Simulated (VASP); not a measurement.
**BaTiO3: single point with PBEsol**

System: BaTiO3, a slab with vacuum.

```
Ba Ti O
1.0
     5.65398    0.00000    0.00000
     0.00000    6.95390    0.00000
     0.00000    0.00000   21.96320
Ba Ti O
6 6 18
Cartesian
  0.0000 0.0000 1.0000
  0.0000 2.2955 4.4019
  2.8270 4.5776 2.7666
  2.8270 0.0136 5.9927
  2.8270 2.4222 9.4940
  5.6540 4.5824 7.7971
  2.8270 0.9739 2.6069
  0.0000 3.3879 1.0000
  0.0000 5.8385 4.4614
  5.6540 1.1299 7.8730
  2.8270 3.3140 5.9699
  2.8270 5.6460 9.0297
  4.2876 0.0204 3.3049
  2.8270 0.0953 1.0274
  1.3664 0.0204 3.3049
  1.3897 2.4132 1.8024
  2.8270 2.3103 4.2640
  4.2642 2.4132 1.8024
  1.3845 4.6774 4.8629
  5.6540 4.7462 2.0524
  4.2695 4.6774 4.8629
  1.4821 0.1142 8.3334
  0.0000 -0.0486 5.8716
  4.1719 0.1142 8.3334
  4.2294 2.3853 6.6833
  0.0000 2.2785 9.1646
  1.4246 2.3853 6.6833
  4.0993 4.7471 9.8638
  2.8270 4.6749 7.3892
  1.5547 4.7471 9.8638
```

```
Program                : VASP 6.6.1
Task                   : single point
Functional             : PBEsol
Potentials or basis    : VASP PAW PBE potentials, release 64 (Ba_sv, Ti_sv, O)
Cutoff                 : 520 eV
k mesh                 : 2 × 1 × 1
Occupations            : fermi-dirac, width 0.02 eV
Spin                   : no spin polarisation
Dipole correction      : no
Further INCAR settings : LREAL = Auto; ALGO = Normal; EDIFF = 1e-06; NBANDS = 141
```

- Largest force: 4.994 eV/Å
- Band gap on the k mesh: zero (filled and empty bands touch)

Forces in eV/Å, atoms in the order of the input:
```
Ba   0.000  1.210 -0.019
Ba   0.000 -0.014 -0.121
Ba   0.000  0.054 -0.280
Ba   0.000  0.002 -0.124
Ba   0.000 -0.144  0.092
Ba   0.000  0.062 -0.179
Ti   0.000  0.065 -0.025
Ti   0.000 -3.515  3.547
Ti   0.000 -0.009 -0.109
Ti   0.000 -0.057 -0.127
Ti   0.000  0.084 -0.069
Ti   0.000  0.141 -0.044
O    0.012 -0.016  0.076
O    0.000 -0.073 -0.110
O   -0.012 -0.016  0.076
O   -1.365  1.194 -1.984
O    0.000 -0.026  0.020
O    1.365  1.194 -1.984
O   -0.016 -0.016  0.131
O    0.000 -0.078  0.215
O    0.016 -0.016  0.131
O   -0.006 -0.026  0.061
O    0.000  0.040  0.106
O    0.006 -0.026  0.061
O    0.020 -0.032  0.092
O    0.000  0.022  0.142
O   -0.020 -0.032  0.092
O    0.056  0.045  0.153
O    0.000 -0.063  0.027
O   -0.056  0.045  0.153
```

Levels at points of the mesh, in eV from the Fermi level:
```
           k point  band 118  band 119  band 120  band 121  band 122  band 123
(0.00, 0.00, 0.00)     -0.74     -0.69      0.00      0.00      1.19      1.42
(0.50, 0.00, 0.00)     -0.70     -0.61     -0.30      0.29      1.23      1.34
```

Wall time 18 min on 1 thread of Oxide Virtual Turin-like Processor, with other jobs on the host, peak memory 0.79 GiB.

Caveat: the k points lie up to 0.90 Å⁻¹ apart, too coarse for converged energies, forces and pressures; there is no dipole correction, which matters where the two faces differ; the PAW data sets were made with another functional, which shifts forces and pressure a little; spin-orbit coupling is left out, which moves the levels of the heavy elements.
